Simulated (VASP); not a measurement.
A run of VASP 6.6.1:

The input INCAR:

```
PREC = Accurate
ENCUT = 520
EDIFF = 1E-8
ISMEAR = -1
SIGMA = 0.08
LREAL = False
LASPH = True
NELM = 100
ALGO = Fast
ISIF = 2
LWAVE = False
LCHARG = False
GGA = PE
LEFG = True
NBANDS = 19
```

The input KPOINTS:

```
Automatic mesh
0
Gamma
  14 14 10
```

POSCAR

```
TiHg
1.0
    3.0289277331      0.0000000000      0.0000000000
    0.0000000000      3.0289277331      0.0000000000
    0.0000000000      0.0000000000      4.0677623693
Ti Hg
1 1
Direct
    0.5000000000      0.5000000000      0.5000000000
    0.0000000000      0.0000000000      0.0000000000
```

Potentials or basis: VASP PAW PBE potentials, release 64 (Ti_sv, Hg).

Run with:

```console
$ cat potpaw_PBE.64/Ti_sv/POTCAR potpaw_PBE.64/Hg/POTCAR > POTCAR
$ mpirun -np 1 vasp_std > vasp.out
```

Hardware: 1 thread of AMD EPYC 7R13 Processor (Zen 3), with other jobs on the host.

Estimate the wall time of this run.

It took 5.7 min on 1 thread of AMD EPYC 7R13 Processor (Zen 3), on a shared host, peak memory 0.25 GiB. Counts: scf iterations 40, k points 216.
